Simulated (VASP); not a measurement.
ScCu: single point with PBEsol

ScCu:

```
Sc Cu
1.0
     3.11980    0.00000    0.00000
     0.00000    3.11980    0.00000
     0.00000    0.00000    3.11980
Sc Cu
1 1
Cartesian
  1.5599 1.5599 1.5599
  0.0000 0.0000 0.0000
```

The cell isn't the ideal one: cell relaxed at 10 GPa.

- Program: VASP 6.6.1
- Task: single point
- Functional: PBEsol
- Potentials or basis: VASP PAW PBE potentials, release 64 (Sc_sv, Cu)
- Cutoff: 520 eV
- k mesh: 14 × 14 × 14
- Occupations: fermi-dirac, width 0.1 eV
- Spin: no spin polarisation
- Dipole correction: no
- Further INCAR settings: ALGO = Normal; EDIFF = 1e-07; NBANDS = 18

| Item | Value |
| --- | --- |
| Pressure | 10.4 GPa |
| Band gap on the k mesh | none (metal or under the smearing width) |

Levels at points of the mesh, in eV from the Fermi level:
```
           k point  band 8  band 9  band 10  band 11  band 12  band 13  band 14  band 15
(0.00, 0.00, 0.00)   -3.31   -3.31    -3.31     0.56     0.56     3.69     3.69     3.69
(0.50, 0.00, 0.00)   -3.43   -3.43    -3.19    -2.15     0.22     1.53     1.53     3.56
(0.50, 0.50, 0.00)   -3.72   -2.91    -1.92     0.27     0.27     1.05     2.91     2.91
(0.50, 0.50, 0.50)   -2.89   -2.89    -1.77    -1.77    -1.77     3.75     4.55     4.55
```

Wall time 18 s on 1 thread of Intel(R) Xeon(R) 6975P-C (Granite Rapids), with other jobs on the host, peak memory 0.19 GiB.

Caveat: the PAW data sets were made with another functional, which shifts forces and pressure a little.
